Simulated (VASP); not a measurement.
# Li6Ti2O7 (C2) in VASP: electric field gradients with r2SCAN

Aim: the electric field gradients of Li6Ti2O7 with r2SCAN.

Everything below comes from runs of VASP 6.6.1. Logs are shortened: lines on timing, memory, paths and dates and some standing lists are left out, and cuts for length are marked.

### Step 1. The cell of the first run

Symmetry: C2, No. 5, monoclinic system. The conventional cell has a = 9.944 Å, b = 5.850 Å, c = 5.132 Å, α = 90.00°, β = 110.83°, γ = 90.00°. Within 2.7 Å of Li (site symmetry 1) lie 5 O at 1.97 to 2.11 Å and 4 Li at 2.59 to 2.69 Å. Li (site symmetry 1) has 5 O at 1.98 to 2.08 Å and 4 Li at 2.61 to 2.68 Å within 2.7 Å. Within 2.7 Å of Li (site symmetry 1) lie 5 O at 1.96 to 2.24 Å and 5 Li at 2.59 to 2.69 Å. Within 2.4 Å of Ti (site symmetry 1) lie 6 O at 1.84 to 2.13 Å. O (site symmetry 2) has 4 Li at 2.03 to 2.04 Å and 2 Ti at 2.13 Å within 2.7 Å. Within 3.2 Å of O (site symmetry 2) lie 2 Ti at 2.03 Å and 4 Li at 2.07 to 2.08 Å and 10 O at 2.66 to 3.19 Å. Within 2.4 Å of O (site symmetry 1) lie 1 Ti at 1.84 Å and 5 Li at 1.96 to 2.00 Å. Within 2.6 Å of O (site symmetry 1) lie 2 Ti at 1.96 to 2.00 Å and 4 Li at 2.08 to 2.24 Å.

### Step 2. Electric field gradients, r2SCAN

POSCAR

```
Li6Ti2O7
1.0
    4.9720480000     -2.9251790000      0.0000000000
    4.9720480000      2.9251790000      0.0000000000
   -1.8244630000      0.0000000000      4.7962470000
Li Ti O
6 2 7
Direct
    0.9232800000      0.3504770000      0.2753100000
    0.3678180000      0.9021920000      0.2699680000
    0.6369120000      0.6245080000      0.6861930000
    0.3754920000      0.3630880000      0.3138070000
    0.0978080000      0.6321820000      0.7300320000
    0.6495230000      0.0767200000      0.7246900000
    0.1448070000      0.1279680000      0.7614530000
    0.8720320000      0.8551930000      0.2385470000
    0.0052970000      0.9947030000      0.0000000000
    0.7811940000      0.2188060000      0.5000000000
    0.7585860000      0.7362370000      0.4490810000
    0.5139000000      0.9812670000      0.9982000000
    0.0187330000      0.4861000000      0.0018000000
    0.2637630000      0.2414140000      0.5509190000
    0.2363830000      0.7636170000      0.5000000000
```

INCAR.step1

```
SYSTEM = Li6Ti2O7
PREC = Accurate
ENCUT = 520
ISMEAR = -1
SIGMA = 0.02
LREAL = Auto
LASPH = .TRUE.
NELM = 100
NBANDS = 55
GGA = PE
ALGO = Normal
EDIFF = 1E-4
LWAVE = .TRUE.
LCHARG = .FALSE.
```

INCAR.step2

```
SYSTEM = Li6Ti2O7
PREC = Accurate
ENCUT = 520
EDIFF = 1E-8
ISMEAR = -1
SIGMA = 0.02
LREAL = Auto
LASPH = .TRUE.
NELM = 100
ALGO = Normal
ISIF = 2
LWAVE = .FALSE.
LCHARG = .FALSE.
METAGGA = R2SCAN
LMIXTAU = .TRUE.
LEFG = .TRUE.
NBANDS = 55
ISTART = 1
```

KPOINTS

```
Automatic mesh
0
G
  5 5 5
  0 0 0
```

Potentials or basis: VASP PAW PBE potentials, release 64 (Li_sv, Ti_sv, O).

Command:

```console
> cat potpaw_PBE.64/Li_sv/POTCAR potpaw_PBE.64/Ti_sv/POTCAR potpaw_PBE.64/O/POTCAR > POTCAR
> cp INCAR.step1 INCAR
> mpirun -np 1 vasp_std > vasp.out
> cp INCAR.step2 INCAR
> mpirun -np 1 vasp_std > vasp.out
```

OUTCAR:

```text
SYSTEM = Li6Ti2O7
   PREC = Accurate
   ENCUT = 520
   EDIFF = 1E-8
   ISMEAR = -1
   LREAL = Auto
   LASPH = .TRUE.
   NELM = 100
   ISIF = 2
   METAGGA = R2SCAN
   ISTART = 1

 ion  position               nearest neighbor table
   1  0.923  0.350  0.275-  14 1.97  11 1.97   9 2.03  10 2.07  13 2.11   4 2.59
   2  0.368  0.902  0.270-  14 1.98  11 2.00   9 2.04  15 2.08  12 2.08
   3  0.637  0.625  0.686-  11 1.96  15 2.05  10 2.08  12 2.14  13 2.24   6 2.59
   4  0.375  0.363  0.314-  14 1.96  15 2.05  10 2.08  13 2.14  12 2.24   1 2.59
   5  0.098  0.632  0.730-  11 1.98  14 2.00   9 2.04  15 2.08  13 2.08
   6  0.650  0.077  0.725-  11 1.97  14 1.97   9 2.03  10 2.07  12 2.11   3 2.59
   7  0.145  0.128  0.761-  14 1.84  13 1.96  12 2.00  10 2.03  15 2.03   9 2.13
   8  0.872  0.855  0.239-  11 1.84  12 1.96  13 2.00  10 2.03  15 2.03   9 2.13
   9  0.005  0.995  0.000-   1 2.03   6 2.03   5 2.04   2 2.04   7 2.13   8 2.13
  10  0.781  0.219  0.500-   7 2.03   8 2.03   1 2.07   6 2.07   4 2.08   3 2.08
  11  0.759  0.736  0.449-   8 1.84   3 1.96   6 1.97   1 1.97   5 1.98   2 2.00
  12  0.514  0.981  0.998-   8 1.96   7 2.00   2 2.08   6 2.11   3 2.14   4 2.24
  13  0.019  0.486  0.002-   7 1.96   8 2.00   5 2.08   1 2.11   4 2.14   3 2.24
  14  0.264  0.241  0.551-   7 1.84   4 1.96   1 1.97   6 1.97   2 1.98   5 2.00
  15  0.236  0.764  0.500-   7 2.03   8 2.03   3 2.05   4 2.05   2 2.08   5 2.08

  LATTYP: Found a base centered monoclinic cell.
 ALAT       =     9.9440960000
 B/A-ratio  =     0.5883247708
 C/A-ratio  =     0.5160383517
 COS(beta)  =    -0.3555394307

  Lattice vectors:

 A1 = (   4.9720480000,  -2.9251790000,   0.0000000000)
 A2 = (   4.9720480000,   2.9251790000,   0.0000000000)
 A3 = (  -1.8244630000,   0.0000000000,   4.7962470000)

Analysis of symmetry for initial positions (statically):
=====================================================================
 Subroutine PRICEL returns:
 Original cell was already a primitive cell.

 Routine SETGRP: Setting up the symmetry group for a
 base centered monoclinic supercell.

 Subroutine GETGRP returns: Found  2 space group operations
 (whereof  2 operations were pure point group operations)
 out of a pool of  4 trial point group operations.

The static configuration has the point symmetry C_2 .

Analysis of symmetry for dynamics (positions and initial velocities):
=====================================================================
 Subroutine PRICEL returns:
 Original cell was already a primitive cell.

 Routine SETGRP: Setting up the symmetry group for a
 base centered monoclinic supercell.

 Subroutine GETGRP returns: Found  2 space group operations
 (whereof  2 operations were pure point group operations)
 out of a pool of  4 trial point group operations.

The dynamic configuration has the point symmetry C_2 .

 Subroutine INISYM returns: Found  2 space group operations
 (whereof  2 operations are pure point group operations),
 and found     1 'primitive' translations

----------------------------------------------------------------------------------------

                                     Primitive cell

  volume of cell :     139.5145

  direct lattice vectors                    reciprocal lattice vectors
     4.972048000 -2.925179000  0.000000000     0.100562183 -0.170929711  0.038253239
     4.972048000  2.925179000  0.000000000     0.100562183  0.170929711  0.038253239
    -1.824463000  0.000000000  4.796247000     0.000000000  0.000000000  0.208496351

  length of vectors
     5.768702930  5.768702930  5.131534909     0.201972842  0.201972842  0.208496351

  position of ions in fractional coordinates (direct lattice)
     0.923280000  0.350477000  0.275310000
     0.367818000  0.902192000  0.269968000
     0.636912000  0.624508000  0.686193000
     0.375492000  0.363088000  0.313807000
[... 140 lines left out ...]

 Free energy of the ion-electron system (eV)
  ---------------------------------------------------
  ext. energy  EPLUGINS =         0.00000000
  ---------------------------------------------------
  free energy    TOTEN  =      -122.98556107 eV

  energy without entropy =     -122.98556107  energy(sigma->0) =     -122.98556107

 E-fermi :   3.0407     XC(G=0): -10.9345

 val. band max:        2.5377156657   @ k =   0.0000   0.0000   0.0000
 cond. band min:       5.3828769170   @ k =   0.0000   0.0000   0.0000
 fundamental gap:      2.8451612513
 Fermi energy:         3.0407102443

 k-point     1 :       0.0000    0.0000    0.0000
  band No.  band energies     occupation
      1     -56.0230      2.00000
      2     -56.0087      2.00000
      3     -42.1158      2.00000
      4     -42.0978      2.00000
      5     -41.6143      2.00000
      6     -41.6047      2.00000
[... 1357 lines left out ...]
     53       9.9837      0.00000
     54      11.9966      0.00000

 [... further k-points ...]

 [bands above 54 left out]

------------------------ aborting loop because EDIFF is reached ----------------------------------------

  FORCE on cell =-STRESS in cart. coord.  units (eV):
  Direction    XX          YY          ZZ          XY          YZ          ZX
  --------------------------------------------------------------------------------------
  -------------------------------------------------------------------------------------
  Total       -3.3552815     -3.9959569     -4.0483558      0.0000000      0.0000000     -0.1989415
  in kB      -38.5318843    -45.8893682    -46.4911155      0.0000000      0.0000000     -2.2846346
  external PRESSURE =     -43.6374560 kB  Pullay stress =       0.0000000 kB

 VOLUME and BASIS-vectors are now :
 -----------------------------------------------------------------------------
  energy-cutoff  :      520.00
  volume of cell :      139.51
      direct lattice vectors                 reciprocal lattice vectors
     4.972048000 -2.925179000  0.000000000     0.100562183 -0.170929711  0.038253239
     4.972048000  2.925179000  0.000000000     0.100562183  0.170929711  0.038253239
    -1.824463000  0.000000000  4.796247000     0.000000000  0.000000000  0.208496351

 POSITION                                       TOTAL-FORCE (eV/Angst)
 -----------------------------------------------------------------------------------
      5.83089     -1.67555      1.32045        -0.194484     -0.030154     -0.044721
      5.82200      1.56314      1.29483        -0.130608      0.030444      0.022290
      5.01991     -0.03628      3.29115        -0.120422     -0.050088     -0.105347
      3.09973     -0.03628      1.50510         0.120422     -0.050088      0.105347
      2.29763      1.56314      3.50141         0.130608      0.030444     -0.022290
      2.28874     -1.67555      3.47579         0.194484     -0.030154      0.044721
     -0.03299     -0.04926      3.65212        -0.608249     -0.064650     -0.073301
      8.15263     -0.04926      1.14413         0.608249     -0.064650      0.073301
      4.97205      2.89419      0.00000         0.000000     -0.127061      0.000000
      4.05982     -1.64509      2.39812         0.000000     -0.151128      0.000000
      6.61300     -0.06537      2.15390        -0.222553      0.038485      0.057018
      5.61286      1.36713      4.78761        -0.027258      0.176800     -0.100129
      2.50677      1.36713      0.00863         0.027258      0.176800      0.100129
      1.50663     -0.06537      2.64234         0.222553      0.038485     -0.057018
      4.05982      1.54225      2.39812         0.000000      0.076514      0.000000
 -----------------------------------------------------------------------------------
    total drift:                               -0.000000      0.042110      0.000000

  FREE ENERGIE OF THE ION-ELECTRON SYSTEM (eV)
  ---------------------------------------------------
  free  energy   TOTEN  =      -122.9855610692 eV

  energy  without entropy=     -122.9855610692  energy(sigma->0) =     -122.98556107

 Electric field gradients (V/A^2)
---------------------------------------------------------------------
 ion       V_xx      V_yy      V_zz      V_xy      V_xz      V_yz
---------------------------------------------------------------------
   1       0.063     0.046    -0.109    -0.541     0.081    -0.745
   2       0.089     0.044    -0.133     0.602     0.159     0.692
   3       0.467    -0.343    -0.125     0.032    -0.177    -0.103
   4       0.467    -0.343    -0.125    -0.032    -0.177     0.103
   5       0.089     0.044    -0.133    -0.602     0.159    -0.692
   6       0.063     0.046    -0.109     0.541     0.081     0.745
   7     -15.436    13.324     2.112    -3.495    17.946    -7.064
   8     -15.436    13.324     2.112     3.495    17.946     7.064
   9      13.139    -4.292    -8.847    -0.000   -16.081    -0.000
  10     -16.511    11.493     5.018    -0.000    15.955    -0.000
  11       1.930    -4.687     2.756     0.829    -0.202     1.356
  12     -13.383    11.532     1.851    -6.269    17.805    -1.092
  13     -13.383    11.532     1.851     6.269    17.805     1.092
  14       1.930    -4.687     2.756    -0.829    -0.202    -1.356
  15     -16.427    10.154     6.272    -0.000    13.136    -0.000
---------------------------------------------------------------------

 Electric field gradients after diagonalization (V/A^2)
 (convention: |V_zz| > |V_xx| > |V_yy|)
----------------------------------------------------------------------
 ion       V_xx      V_yy      V_zz     asymmetry (V_yy - V_xx)/ V_zz
----------------------------------------------------------------------
   1      -0.891    -0.072     0.963       0.850
   2      -0.848    -0.160     1.007       0.683
   3      -0.386    -0.134     0.520       0.483
   4      -0.386    -0.134     0.520       0.483
   5      -0.848    -0.160     1.007       0.683
   6      -0.891    -0.072     0.963       0.850
   7      21.168     5.485   -26.653       0.588
   8      21.168     5.485   -26.653       0.588
   9     -17.333    -4.292    21.625       0.603
  10      13.500    11.493   -24.993       0.080
  11       2.999     2.031    -5.030       0.192
  12      17.252     8.463   -25.715       0.342
  13      17.252     8.463   -25.715       0.342
  14       2.999     2.031    -5.030       0.192
  15      12.283    10.154   -22.437       0.095
----------------------------------------------------------------------

           NMR quadrupolar parameters

 Cq : quadrupolar parameter    Cq=e*Q*V_zz/h
 eta: asymmetry parameters     (V_yy - V_xx)/ V_zz
 Q  : nuclear electric quadrupole moment in mb (millibarn)
----------------------------------------------------------------------
 ion       Cq(MHz)       eta       Q (mb)
----------------------------------------------------------------------
   1       0.002       0.850       1.000
   2       0.002       0.683       1.000
   3       0.001       0.483       1.000
   4       0.001       0.483       1.000
   5       0.002       0.683       1.000
   6       0.002       0.850       1.000
   7      -0.064       0.588       1.000
   8      -0.064       0.588       1.000
   9       0.052       0.603       1.000
  10      -0.060       0.080       1.000
  11      -0.012       0.192       1.000
  12      -0.062       0.342       1.000
  13      -0.062       0.342       1.000
  14      -0.012       0.192       1.000
  15      -0.054       0.095       1.000
----------------------------------------------------------------------
```

Run time: 46 min. Hardware: 1 thread of Intel Xeon Platinum 8488C (Sapphire Rapids), shared host; peak memory 0.43 GiB.

Results:

```yaml
Free_energy: -122.9856 eV
Largest_force: 0.616 eV/Å
Band_gap_on_the_k_mesh: 2.85 eV
Largest_electric_field_gradient_by_atom: Li +1.0, +0.5 (each value once); Ti -26.7; O +21.6, -25.0, -5.0, -25.7, -22.4 (each value once) V/Å²
```

Forces in eV/Å, atoms in the order of the input:
```
Li  -0.194 -0.030 -0.045
Li  -0.131  0.030  0.022
Li  -0.120 -0.050 -0.105
Li   0.120 -0.050  0.105
Li   0.131  0.030 -0.022
Li   0.194 -0.030  0.045
Ti  -0.608 -0.065 -0.073
Ti   0.608 -0.065  0.073
O    0.000 -0.127  0.000
O    0.000 -0.151  0.000
O   -0.223  0.038  0.057
O   -0.027  0.177 -0.100
O    0.027  0.177  0.100
O    0.223  0.038 -0.057
O    0.000  0.077  0.000
```

Levels at points of the mesh, in eV from the valence-band top:
```tsv
k point	band 39	band 40	band 41	band 42	band 43	band 44	band 45	band 46
(0.00, 0.00, 0.00)	-0.33	-0.27	-0.24	0.00	2.85	3.61	3.73	4.32
```

Electric field gradients, principal values (V/Å²):
| atom | least | middle | greatest (by size) |
| --- | --- | --- | --- |
| 1 Li | -0.072 | -0.891 | 0.963 |
| 2 Li | -0.160 | -0.848 | 1.007 |
| 3 Li | -0.134 | -0.386 | 0.520 |
| 4 Li | -0.134 | -0.386 | 0.520 |
| 5 Li | -0.160 | -0.848 | 1.007 |
| 6 Li | -0.072 | -0.891 | 0.963 |
| 7 Ti | 5.485 | 21.168 | -26.653 |
| 8 Ti | 5.485 | 21.168 | -26.653 |
| 9 O | -4.292 | -17.333 | 21.625 |
| 10 O | 11.493 | 13.500 | -24.993 |
| 11 O | 2.031 | 2.999 | -5.030 |
| 12 O | 8.463 | 17.252 | -25.715 |
| 13 O | 8.463 | 17.252 | -25.715 |
| 14 O | 2.031 | 2.999 | -5.030 |
| 15 O | 10.154 | 12.283 | -22.437 |

Caveat: the cutoff is under 1.25 times the usual one of these potentials, so pressure, stress and relaxed cells hold a basis-set (Pulay) error; without QUAD_EFG the Cq values of the log hold for a quadrupole moment of 1 mb, not for the nuclei; the PAW data sets were made with another functional, which shifts forces and pressure a little; an odd mesh through Γ misses points on the zone boundary, where band edges can lie.
